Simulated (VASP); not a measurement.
# Shielding tensors and field gradients of ZrO2 (Cubic zirconia), part 2 of 4

Aim: NMR shielding tensors and field gradients of ZrO2 (Cubic zirconia). The cell is of the fluorite type, one of the forms listed for this formula, which need not be the common one. The start is a cell from a database of measured crystal structures.

VASP 6.6.1, plane waves and PAW; the level of theory is named at each step.

So far. Step 2 (Ground state): The cell has a gap of 3.39 eV on this mesh and a pressure of +7.1 GPa, which holds the misfit of the given cell and coordinates with this functional, and any error of cutoff, mesh and data sets. Spin-orbit coupling is left out, which can shift or reorder these edges.

The database entry behind the starting cell differs from later determinations by our own check (about 0.5 % short), so it need not match the best structure at ambient conditions.

### 3. Shielding tensors

This step: chemical shifts by linear response (GIPAW), PBE; plane waves and PAW (Zr_sv, O) (VASP 6.6.1).

LCHIMAG computes the induced currents by linear response. It needs tightly converged orbitals and a cutoff well above the default; LEFG adds the field gradients at no cost.

INCAR

```
SYSTEM = ZrO2
PREC = Accurate
ENCUT = 560
EDIFF = 1E-09
NELM = 100
ISMEAR = 0
SIGMA = 0.01
LREAL = .FALSE.
ALGO = Normal
GGA = PE
NBANDS = 18
LASPH = .TRUE.
LWAVE = .FALSE.
LCHARG = .FALSE.
KPAR = 2
LCHIMAG = .TRUE.
LEFG = .TRUE.
DQ = 0.001
ICHIBARE = 1
LNMR_SYM_RED = .TRUE.
```

POSCAR

```
ZrO2
1.0
    0.0000000000      2.5350000000      2.5350000000
    2.5350000000      0.0000000000      2.5350000000
    2.5350000000      2.5350000000      0.0000000000
Zr O
1 2
Direct
    0.0000000000      0.0000000000      0.0000000000
    0.7500000000      0.7500000000      0.7500000000
    0.2500000000      0.2500000000      0.2500000000
```

KPOINTS

```
Automatic mesh
0
Gamma
8 8 8
0 0 0
```

The projector-augmented-wave data sets are Zr_sv and O (PBE family, release 64).

Started as:

```console
mpirun -np 2 vasp_std
```

What it wrote:

```text
[... set-up lines as in an earlier step ...]
 entering main loop
       N       E                     dE             d eps       ncg     rms          rms(c)
DAV:   1     0.199091788906E+03    0.19909E+03   -0.15159E+04  1044   0.146E+03
DAV:   2    -0.247389189288E+02   -0.22383E+03   -0.21716E+03  1324   0.367E+02
DAV:   3    -0.344737992552E+02   -0.97349E+01   -0.96874E+01  1356   0.751E+01
DAV:   4    -0.348567459009E+02   -0.38295E+00   -0.38271E+00  1500   0.110E+01
DAV:   5    -0.348607319807E+02   -0.39861E-02   -0.39860E-02  1250   0.132E+00    0.248E+01
DAV:   6    -0.286021279472E+02    0.62586E+01   -0.25408E+01  1090   0.419E+01    0.875E+00
DAV:   7    -0.285750236287E+02    0.27104E-01   -0.13053E+00  1408   0.823E+00    0.682E+00
DAV:   8    -0.285501856497E+02    0.24838E-01   -0.20827E-01  1110   0.449E+00    0.778E-01
DAV:   9    -0.285469069624E+02    0.32787E-02   -0.24832E-02  1284   0.113E+00    0.408E-01
DAV:  10    -0.285482570391E+02   -0.13501E-02   -0.50802E-03  1114   0.730E-01    0.225E-01
DAV:  11    -0.285482683500E+02   -0.11311E-04   -0.17156E-03  1066   0.392E-01    0.193E-01
DAV:  12    -0.285481742621E+02    0.94088E-04   -0.30721E-04  1148   0.163E-01    0.134E-02
DAV:  13    -0.285481753065E+02   -0.10444E-05   -0.12080E-05  1266   0.300E-02    0.963E-03
DAV:  14    -0.285481754760E+02   -0.16948E-06   -0.22655E-06  1198   0.115E-02    0.350E-03
DAV:  15    -0.285481754757E+02    0.31969E-09   -0.14120E-07  1336   0.320E-03    0.543E-04
DAV:  16    -0.285481754634E+02    0.12246E-07   -0.84633E-09  1276   0.693E-04    0.419E-04
DAV:  17    -0.285481754751E+02   -0.11670E-07   -0.87912E-10   896   0.289E-04    0.616E-05
DAV:  18    -0.285481754760E+02   -0.90586E-09   -0.67487E-11   532   0.806E-05
ion   1
     0.0000000    -0.0000000     0.0000000     0.0000000    -0.0000000     0.0000000
     0.0000523    -0.0000000     0.0000000     0.0000000    -0.0000000     0.0000000
     0.0000720    -0.0000000     0.0000000     0.0000000    -0.0000000     0.0000000
     0.0000992    -0.0000000     0.0000000     0.0000000    -0.0000000     0.0000000
     0.0001366    -0.0000000     0.0000000     0.0000000    -0.0000000     0.0000000

     0.0000000    -0.0000000     0.0000000     0.0000000    -0.0000000     0.0000000
     0.0000523    -0.0000000     0.0000000     0.0000000    -0.0000000     0.0000000
     0.0000720    -0.0000000     0.0000000     0.0000000    -0.0000000     0.0000000
     0.0000992    -0.0000000     0.0000000     0.0000000    -0.0000000     0.0000000
     0.0001366    -0.0000000     0.0000000     0.0000000    -0.0000000     0.0000000

ion   2
     0.0000000     0.0000000     0.0000000     0.0000000     0.0000000     0.0000000
     0.0000293     0.0000000     0.0000000     0.0000000     0.0000000     0.0000000
     0.0000403     0.0000000     0.0000000     0.0000000     0.0000000     0.0000000
     0.0000555     0.0000000     0.0000000     0.0000000     0.0000000     0.0000000
     0.0000765     0.0000000     0.0000000     0.0000000     0.0000000     0.0000000

     0.0000000     0.0000000     0.0000000     0.0000000     0.0000000     0.0000000
     0.0000293     0.0000000     0.0000000     0.0000000     0.0000000     0.0000000
     0.0000403     0.0000000     0.0000000     0.0000000     0.0000000     0.0000000
     0.0000555     0.0000000     0.0000000     0.0000000     0.0000000     0.0000000
     0.0000765     0.0000000     0.0000000     0.0000000     0.0000000     0.0000000

ion   3
     0.0000000     0.0000000     0.0000000     0.0000000    -0.0000000    -0.0000000
     0.0000293     0.0000000     0.0000000     0.0000000    -0.0000000    -0.0000000
     0.0000403     0.0000000     0.0000000     0.0000000    -0.0000000    -0.0000000
     0.0000555     0.0000000     0.0000000     0.0000000    -0.0000000    -0.0000000
     0.0000765     0.0000000     0.0000000     0.0000000    -0.0000000    -0.0000000

     0.0000000     0.0000000     0.0000000     0.0000000    -0.0000000    -0.0000000
     0.0000293     0.0000000     0.0000000     0.0000000    -0.0000000    -0.0000000
     0.0000403     0.0000000     0.0000000     0.0000000    -0.0000000    -0.0000000
     0.0000555     0.0000000     0.0000000     0.0000000    -0.0000000    -0.0000000
     0.0000765     0.0000000     0.0000000     0.0000000    -0.0000000    -0.0000000

   1 F= -.28548175E+02 E0= -.28548175E+02  d E =-.164886E-32
DAV:   1    -0.176054764041E+03   -0.17605E+03    0.00000E+00     0   0.000E+00
DAV:   2    -0.176054764041E+03    0.00000E+00    0.00000E+00     0   0.000E+00
BDIR= 1  IDIR= 2  IQ= -1
DAV:   1    -0.352103615620E+03   -0.35210E+03   -0.21378E-02  1192   0.125E+00
DAV:   2    -0.352103693807E+03   -0.78187E-04   -0.78187E-04  1266   0.199E-01
DAV:   3    -0.352103694810E+03   -0.10030E-05   -0.10030E-05  1420   0.165E-02
DAV:   4    -0.352103694848E+03   -0.38163E-07   -0.38098E-07  1362   0.154E-03
DAV:   5    -0.352103694848E+03   -0.11983E-09   -0.18628E-09   922   0.142E-04
       N       E                     dE             d eps       ncg     rms
RMM:   1    -0.859174015383E+02   -0.85917E+02   -0.18316E+02  1562   0.900E+01
RMM:   2    -0.908410709611E+02   -0.49237E+01   -0.12408E+01  2019   0.145E+01
RMM:   3    -0.912073996702E+02   -0.36633E+00   -0.50499E-01  2008   0.284E+00
RMM:   4    -0.912285617242E+02   -0.21162E-01   -0.58488E-02  2081   0.739E-01
RMM:   5    -0.912300886679E+02   -0.15269E-02   -0.24605E-03  2058   0.175E-01
RMM:   6    -0.912302041140E+02   -0.11545E-03   -0.30028E-04  2073   0.511E-02
RMM:   7    -0.912302145847E+02   -0.10471E-04   -0.21080E-05  1912   0.141E-02
RMM:   8    -0.912302155490E+02   -0.96432E-06   -0.23831E-06  1777   0.417E-03
RMM:   9    -0.912302156439E+02   -0.94863E-07   -0.21868E-07  1536   0.129E-03
RMM:  10    -0.912302156547E+02   -0.10814E-07   -0.25258E-08  1279   0.404E-04
RMM:  11    -0.912302156558E+02   -0.11012E-08   -0.26602E-09  1106   0.156E-04
RMM:  12    -0.912302156559E+02   -0.14902E-09   -0.32447E-10  1014   0.779E-05
BDIR= 1  IDIR= 2  IQ=  0
DAV:   1    -0.352109547376E+03   -0.35211E+03   -0.20245E-11   528   0.387E-05
DAV:   2    -0.352109547376E+03    0.33992E-10   -0.86836E-12   528   0.152E-05
       N       E                     dE             d eps       ncg     rms
RMM:   1    -0.859103699457E+02   -0.85910E+02   -0.18312E+02  1562   0.900E+01
RMM:   2    -0.908310288873E+02   -0.49207E+01   -0.12404E+01  2019   0.145E+01
RMM:   3    -0.911976491751E+02   -0.36662E+00   -0.50390E-01  1994   0.284E+00
RMM:   4    -0.912187175850E+02   -0.21068E-01   -0.58197E-02  2054   0.739E-01
RMM:   5    -0.912202362843E+02   -0.15187E-02   -0.24479E-03  2016   0.175E-01
[...]
RMM:   6    -0.876607827095E+02   -0.12372E-03   -0.34667E-04  2130   0.667E-02
RMM:   7    -0.876607963238E+02   -0.13614E-04   -0.27928E-05  2002   0.197E-02
RMM:   8    -0.876607976300E+02   -0.13062E-05   -0.36454E-06  1878   0.618E-03
RMM:   9    -0.876607978030E+02   -0.17304E-06   -0.37006E-07  1618   0.203E-03
RMM:  10    -0.876607978216E+02   -0.18555E-07   -0.52675E-08  1324   0.681E-04
RMM:  11    -0.876607978242E+02   -0.25849E-08   -0.54965E-09  1193   0.258E-04
RMM:  12    -0.876607978245E+02   -0.28859E-09   -0.81769E-10  1158   0.116E-04
BDIR= 3  IDIR= 1  IQ=  0
DAV:   1    -0.352109547376E+03   -0.35211E+03   -0.20274E-11   528   0.387E-05
DAV:   2    -0.352109547376E+03    0.89244E-11   -0.83527E-12   528   0.152E-05
       N       E                     dE             d eps       ncg     rms
RMM:   1    -0.824615866342E+02   -0.82462E+02   -0.16113E+02  1513   0.893E+01
RMM:   2    -0.872884950197E+02   -0.48269E+01   -0.13918E+01  2028   0.147E+01
RMM:   3    -0.876337366953E+02   -0.34524E+00   -0.48756E-01  2021   0.321E+00
RMM:   4    -0.876546646651E+02   -0.20928E-01   -0.58371E-02  2095   0.897E-01
RMM:   5    -0.876562406844E+02   -0.15760E-02   -0.26009E-03  2065   0.217E-01
RMM:   6    -0.876563647120E+02   -0.12403E-03   -0.34774E-04  2053   0.667E-02
RMM:   7    -0.876563783611E+02   -0.13649E-04   -0.28008E-05  1931   0.197E-02
RMM:   8    -0.876563796670E+02   -0.13059E-05   -0.36372E-06  1793   0.618E-03
RMM:   9    -0.876563798402E+02   -0.17324E-06   -0.36795E-07  1558   0.203E-03
RMM:  10    -0.876563798591E+02   -0.18883E-07   -0.53222E-08  1262   0.693E-04
RMM:  11    -0.876563798617E+02   -0.26345E-08   -0.56509E-09  1143   0.264E-04
RMM:  12    -0.876563798620E+02   -0.29105E-09   -0.82252E-10  1091   0.115E-04
BDIR= 3  IDIR= 1  IQ=  1
DAV:   1    -0.352101720415E+03   -0.35210E+03   -0.22542E-02  1218   0.126E+00
DAV:   2    -0.352101807298E+03   -0.86883E-04   -0.86883E-04  1288   0.202E-01
DAV:   3    -0.352101808022E+03   -0.72342E-06   -0.72337E-06  1370   0.157E-02
DAV:   4    -0.352101808030E+03   -0.82745E-08   -0.82432E-08  1406   0.126E-03
DAV:   5    -0.352101808030E+03   -0.91745E-10   -0.61614E-10   900   0.119E-04
       N       E                     dE             d eps       ncg     rms
RMM:   1    -0.824573100383E+02   -0.82457E+02   -0.16109E+02  1512   0.893E+01
RMM:   2    -0.872836218793E+02   -0.48263E+01   -0.13925E+01  2027   0.147E+01
RMM:   3    -0.876288327998E+02   -0.34521E+00   -0.48640E-01  2040   0.321E+00
RMM:   4    -0.876499105125E+02   -0.21078E-01   -0.58979E-02  2135   0.902E-01
RMM:   5    -0.876514941253E+02   -0.15836E-02   -0.26052E-03  2108   0.217E-01
RMM:   6    -0.876516185951E+02   -0.12447E-03   -0.34941E-04  2129   0.669E-02
RMM:   7    -0.876516323098E+02   -0.13715E-04   -0.28153E-05  2003   0.197E-02
RMM:   8    -0.876516336229E+02   -0.13131E-05   -0.36658E-06  1878   0.621E-03
RMM:   9    -0.876516337970E+02   -0.17408E-06   -0.36895E-07  1622   0.204E-03
RMM:  10    -0.876516338161E+02   -0.19132E-07   -0.53851E-08  1330   0.701E-04
RMM:  11    -0.876516338188E+02   -0.26563E-08   -0.57380E-09  1207   0.265E-04
RMM:  12    -0.876516338191E+02   -0.29262E-09   -0.82797E-10  1158   0.116E-04
BDIR= 3  IDIR= 2  IQ= -1
DAV:   1    -0.352103615620E+03   -0.35210E+03   -0.21378E-02  1192   0.125E+00
DAV:   2    -0.352103693807E+03   -0.78187E-04   -0.78187E-04  1266   0.199E-01
DAV:   3    -0.352103694810E+03   -0.10030E-05   -0.10030E-05  1420   0.165E-02
DAV:   4    -0.352103694848E+03   -0.38059E-07   -0.38098E-07  1362   0.154E-03
DAV:   5    -0.352103694848E+03   -0.25932E-09   -0.18626E-09   922   0.142E-04
       N       E                     dE             d eps       ncg     rms
RMM:   1    -0.848026216155E+02   -0.84803E+02   -0.17172E+02  1536   0.897E+01
RMM:   2    -0.899998366269E+02   -0.51972E+01   -0.15582E+01  2028   0.149E+01
RMM:   3    -0.903326176815E+02   -0.33278E+00   -0.50901E-01  2013   0.310E+00
RMM:   4    -0.903532014604E+02   -0.20584E-01   -0.57748E-02  2106   0.841E-01
RMM:   5    -0.903546123196E+02   -0.14109E-02   -0.24236E-03  2082   0.199E-01
RMM:   6    -0.903547204801E+02   -0.10816E-03   -0.29579E-04  2090   0.598E-02
RMM:   7    -0.903547318072E+02   -0.11327E-04   -0.24836E-05  1965   0.182E-02
RMM:   8    -0.903547330059E+02   -0.11987E-05   -0.31989E-06  1859   0.577E-03
RMM:   9    -0.903547331572E+02   -0.15128E-06   -0.34092E-07  1594   0.191E-03
RMM:  10    -0.903547331739E+02   -0.16750E-07   -0.45278E-08  1313   0.633E-04
RMM:  11    -0.903547331762E+02   -0.22328E-08   -0.49497E-09  1161   0.241E-04
RMM:  12    -0.903547331764E+02   -0.24961E-09   -0.68612E-10  1085   0.105E-04
BDIR= 3  IDIR= 2  IQ=  0
DAV:   1    -0.352109547376E+03   -0.35211E+03   -0.20353E-11   528   0.387E-05
DAV:   2    -0.352109547376E+03   -0.16087E-10   -0.87589E-12   528   0.152E-05
       N       E                     dE             d eps       ncg     rms
RMM:   1    -0.848055996519E+02   -0.84806E+02   -0.17175E+02  1538   0.897E+01
RMM:   2    -0.900024359046E+02   -0.51968E+01   -0.15556E+01  2029   0.149E+01
RMM:   3    -0.903351012213E+02   -0.33267E+00   -0.50928E-01  1997   0.311E+00
RMM:   4    -0.903555063864E+02   -0.20405E-01   -0.56907E-02  2074   0.837E-01
RMM:   5    -0.903569269808E+02   -0.14206E-02   -0.24488E-03  2043   0.202E-01
RMM:   6    -0.903570366465E+02   -0.10967E-03   -0.29927E-04  2032   0.606E-02
RMM:   7    -0.903570480011E+02   -0.11355E-04   -0.24739E-05  1909   0.182E-02
RMM:   8    -0.903570491959E+02   -0.11948E-05   -0.31851E-06  1785   0.576E-03
RMM:   9    -0.903570493465E+02   -0.15058E-06   -0.34038E-07  1538   0.190E-03
RMM:  10    -0.903570493630E+02   -0.16548E-07   -0.44827E-08  1255   0.626E-04
RMM:  11    -0.903570493652E+02   -0.22040E-08   -0.48569E-09  1097   0.238E-04
RMM:  12    -0.903570493655E+02   -0.24802E-09   -0.68136E-10  1020   0.105E-04
BDIR= 3  IDIR= 2  IQ=  1
DAV:   1    -0.352115143970E+03   -0.35212E+03   -0.21348E-02  1184   0.125E+00
DAV:   2    -0.352115223135E+03   -0.79165E-04   -0.79165E-04  1284   0.199E-01
DAV:   3    -0.352115224045E+03   -0.90985E-06   -0.90987E-06  1376   0.160E-02
DAV:   4    -0.352115224083E+03   -0.38176E-07   -0.38139E-07  1378   0.156E-03
DAV:   5    -0.352115224083E+03   -0.13034E-09   -0.18355E-09   952   0.143E-04
       N       E                     dE             d eps       ncg     rms
RMM:   1    -0.848083216170E+02   -0.84808E+02   -0.17179E+02  1538   0.897E+01
RMM:   2    -0.900052304461E+02   -0.51969E+01   -0.15531E+01  2028   0.149E+01
RMM:   3    -0.903372107790E+02   -0.33198E+00   -0.50792E-01  2010   0.310E+00
RMM:   4    -0.903575743486E+02   -0.20364E-01   -0.56722E-02  2109   0.837E-01
RMM:   5    -0.903589915253E+02   -0.14172E-02   -0.24403E-03  2079   0.202E-01
RMM:   6    -0.903591008632E+02   -0.10934E-03   -0.29816E-04  2094   0.605E-02
RMM:   7    -0.903591121782E+02   -0.11315E-04   -0.24649E-05  1967   0.181E-02
RMM:   8    -0.903591133705E+02   -0.11923E-05   -0.31714E-06  1857   0.573E-03
RMM:   9    -0.903591135207E+02   -0.15020E-06   -0.34207E-07  1589   0.189E-03
RMM:  10    -0.903591135369E+02   -0.16205E-07   -0.44112E-08  1312   0.615E-04
RMM:  11    -0.903591135391E+02   -0.21632E-08   -0.47153E-09  1145   0.234E-04
RMM:  12    -0.903591135393E+02   -0.24630E-09   -0.67709E-10  1079   0.105E-04
       N       E                     dE             d eps       ncg     rms
RLQ:   1    -0.178158802318E+01   -0.17816E+01   -0.10002E+01  1707   0.212E+01
RLQ:   2    -0.186768316071E+01   -0.86095E-01   -0.16817E-01  1797   0.151E+00
RLQ:   3    -0.187295678480E+01   -0.52736E-02   -0.91611E-03  1826   0.257E-01
RLQ:   4    -0.187316826360E+01   -0.21148E-03   -0.40560E-04  1855   0.537E-02
RLQ:   5    -0.187317924812E+01   -0.10985E-04   -0.21745E-05  1747   0.108E-02
RLQ:   6    -0.187317981121E+01   -0.56309E-06   -0.98310E-07  1500   0.236E-03
RLQ:   7    -0.187317985300E+01   -0.41787E-07   -0.85497E-08  1320   0.584E-04
RLQ:   8    -0.187317985677E+01   -0.37740E-08   -0.62278E-09  1078   0.168E-04
RLQ:   9    -0.187317985718E+01   -0.40618E-09   -0.99821E-10   854   0.742E-05
```

Wall time 4.5 min (2 MPI ranks of Intel Xeon Platinum 8259CL at 2.50GHz (Skylake/Cascade Lake), shared host); peak memory 0.48 GiB; 8.9 min of CPU time.

OUTCAR, selected parts (step 3):

```text
The static configuration has the point symmetry O_h .

 Found     29 irreducible k-points:

   k-points           NKPTS =     29   k-points in BZ     NKDIM =     29   number of bands    NBANDS=     18

   ENCUT  =  560.0 eV  41.16 Ry    6.42 a.u.   6.92  6.92  6.92*2*pi/ulx,y,z

   NELECT =      24.0000    total number of electrons

  Total        1.4237299      1.4237299      1.4237299      0.0000000      0.0000000     -0.0000000
  in kB       70.0122908     70.0122908     70.0122908      0.0000000      0.0000000     -0.0000000
  external PRESSURE =      70.0122908 kB  Pullay stress =       0.0000000 kB

  energy-cutoff  :      560.00
  volume of cell :       32.58
      direct lattice vectors                 reciprocal lattice vectors
     0.000000000  2.535000000  2.535000000    -0.197238659  0.197238659  0.197238659
     2.535000000  0.000000000  2.535000000     0.197238659 -0.197238659  0.197238659
     2.535000000  2.535000000  0.000000000     0.197238659  0.197238659 -0.197238659

 POSITION                                       TOTAL-FORCE (eV/Angst)
 -----------------------------------------------------------------------------------
      0.00000      0.00000      0.00000        -0.000000      0.000000     -0.000000
      3.80250      3.80250      3.80250        -0.000000      0.000000     -0.000000
      1.26750      1.26750      1.26750         0.000000     -0.000000      0.000000
 -----------------------------------------------------------------------------------
    total drift:                                0.000000      0.000000      0.000000

 Electric field gradients after diagonalization (V/A^2)
 (convention: |V_zz| > |V_xx| > |V_yy|)
----------------------------------------------------------------------
 ion       V_xx      V_yy      V_zz     asymmetry (V_yy - V_xx)/ V_zz
----------------------------------------------------------------------
   1      -0.000    -0.000     0.000       0.000
   2       0.002     0.002    -0.004       0.000
   3       0.002     0.002    -0.004       0.000
----------------------------------------------------------------------

  ORBITAL MAGNETIC SUSCEPTIBILITY, excluding core contribution
 -------------------------------------------------------------
  Approximate magnetic susceptibility, pGv (10^-6 cm^3/mole)
     1        -15.898313         -0.000000          0.000000
     2          0.000000        -15.898313         -0.000000
     3          0.000000          0.000000        -15.898313
 -------------------------------------------------------------
  Approximate magnetic susceptibility, vGv (10^-6 cm^3/mole)
     1         -9.713232          0.000000         -0.000000
     2         -0.000000         -9.713232         -0.000000
     3          0.000000         -0.000000         -9.713232

  CSA tensor (J. Mason, Solid State Nucl. Magn. Reson. 2, 285 (1993))
  for chemical shielding  (including the isotropic core contribution)

  BDIR labels direction of applied magnetic field (i.e. B0)
  For BDIR==1, B0 along x-axis, etc.
  Induced field listed along cartesian directions for each BDIR
 ------------------------------------------------------------------------------------------
                 EXCLUDING G=0 CONTRIBUTION              INCLUDING G=0 CONTRIBUTION
 ------------------------------------------------------------------------------------------
  ion  BDIR            X           Y           Z                X           Y           Z
          (   iso_shield        span        skew ) (   iso_shield        span        skew )
 ------------------------------------------------------------------------------------------
    1     1    1813.0152      0.0000     -0.0000        1821.4484      0.0000     -0.0000
          2      -0.0000   1813.0152      0.0000          -0.0000   1821.4484      0.0000
          3       0.0000     -0.0000   1813.0152           0.0000     -0.0000   1821.4484
          (    1813.0152      0.0000      0.0000 ) (    1821.4484      0.0000      0.0000 )

    2     1    -203.3735     -0.0000      0.0000        -194.9404     -0.0000      0.0000
          2       0.0000   -203.3735     -0.0000           0.0000   -194.9404     -0.0000
          3       0.0000      0.0000   -203.3735           0.0000      0.0000   -194.9404
          (    -203.3735      0.0000      0.0000 ) (    -194.9404      0.0000      0.0000 )

    3     1    -203.3735      0.0000     -0.0000        -194.9404      0.0000     -0.0000
          2       0.0000   -203.3735     -0.0000           0.0000   -194.9404     -0.0000
          3      -0.0000      0.0000   -203.3735          -0.0000      0.0000   -194.9404
          (    -203.3735      0.0000      0.0000 ) (    -194.9404      0.0000      0.0000 )
 ------------------------------------------------------------------------------------------

[... 4 parts as in an earlier step ...]

[... 2 further parts left out ...]
```

Numbers from this step:

```
pressure          : 7.001 GPa
gap on the k-mesh : 3.386 eV
```

Valence and core; the G = 0 term is that of a spherical sample. NMR shielding, by row:

| atom | isotropic shielding (ppm) | span (ppm) | skew | isotropic shielding without the G = 0 term (ppm) |
| --- | --- | --- | --- | --- |
| Zr1 | 1821 | 0 | - | 1813 |
| O2 | -194.9 | 0 | - | -203.4 |
| O3 | -194.9 | 0 | - | -203.4 |

Ordered as |Vzz| ≥ |Vxx| ≥ |Vyy|, the program's way. Electric field gradients, by row:

| atom | Vxx (V/Å²) | Vyy (V/Å²) | Vzz (V/Å²) | asymmetry |
| --- | --- | --- | --- | --- |
| Zr1 | 0 | 0 | 0 | - |
| O2 | 0.002 | 0.002 | -0.004 | - |
| O3 | 0.002 | 0.002 | -0.004 | - |

(Continued in part 3 of 4.)

[Lines on the potential files, build, host, timing and source positions are cut from VASP's logs without a mark.]

[Logs are printed without paths, hosts, clocks, repeated set-up lines and the standing remarks that a program may print on its own settings, such as how far it seeks lower states.]

[Hosts, paths, dates, database ids (printed as entryN), source tags and the programs' standing remarks are cut or masked in the printed files.]
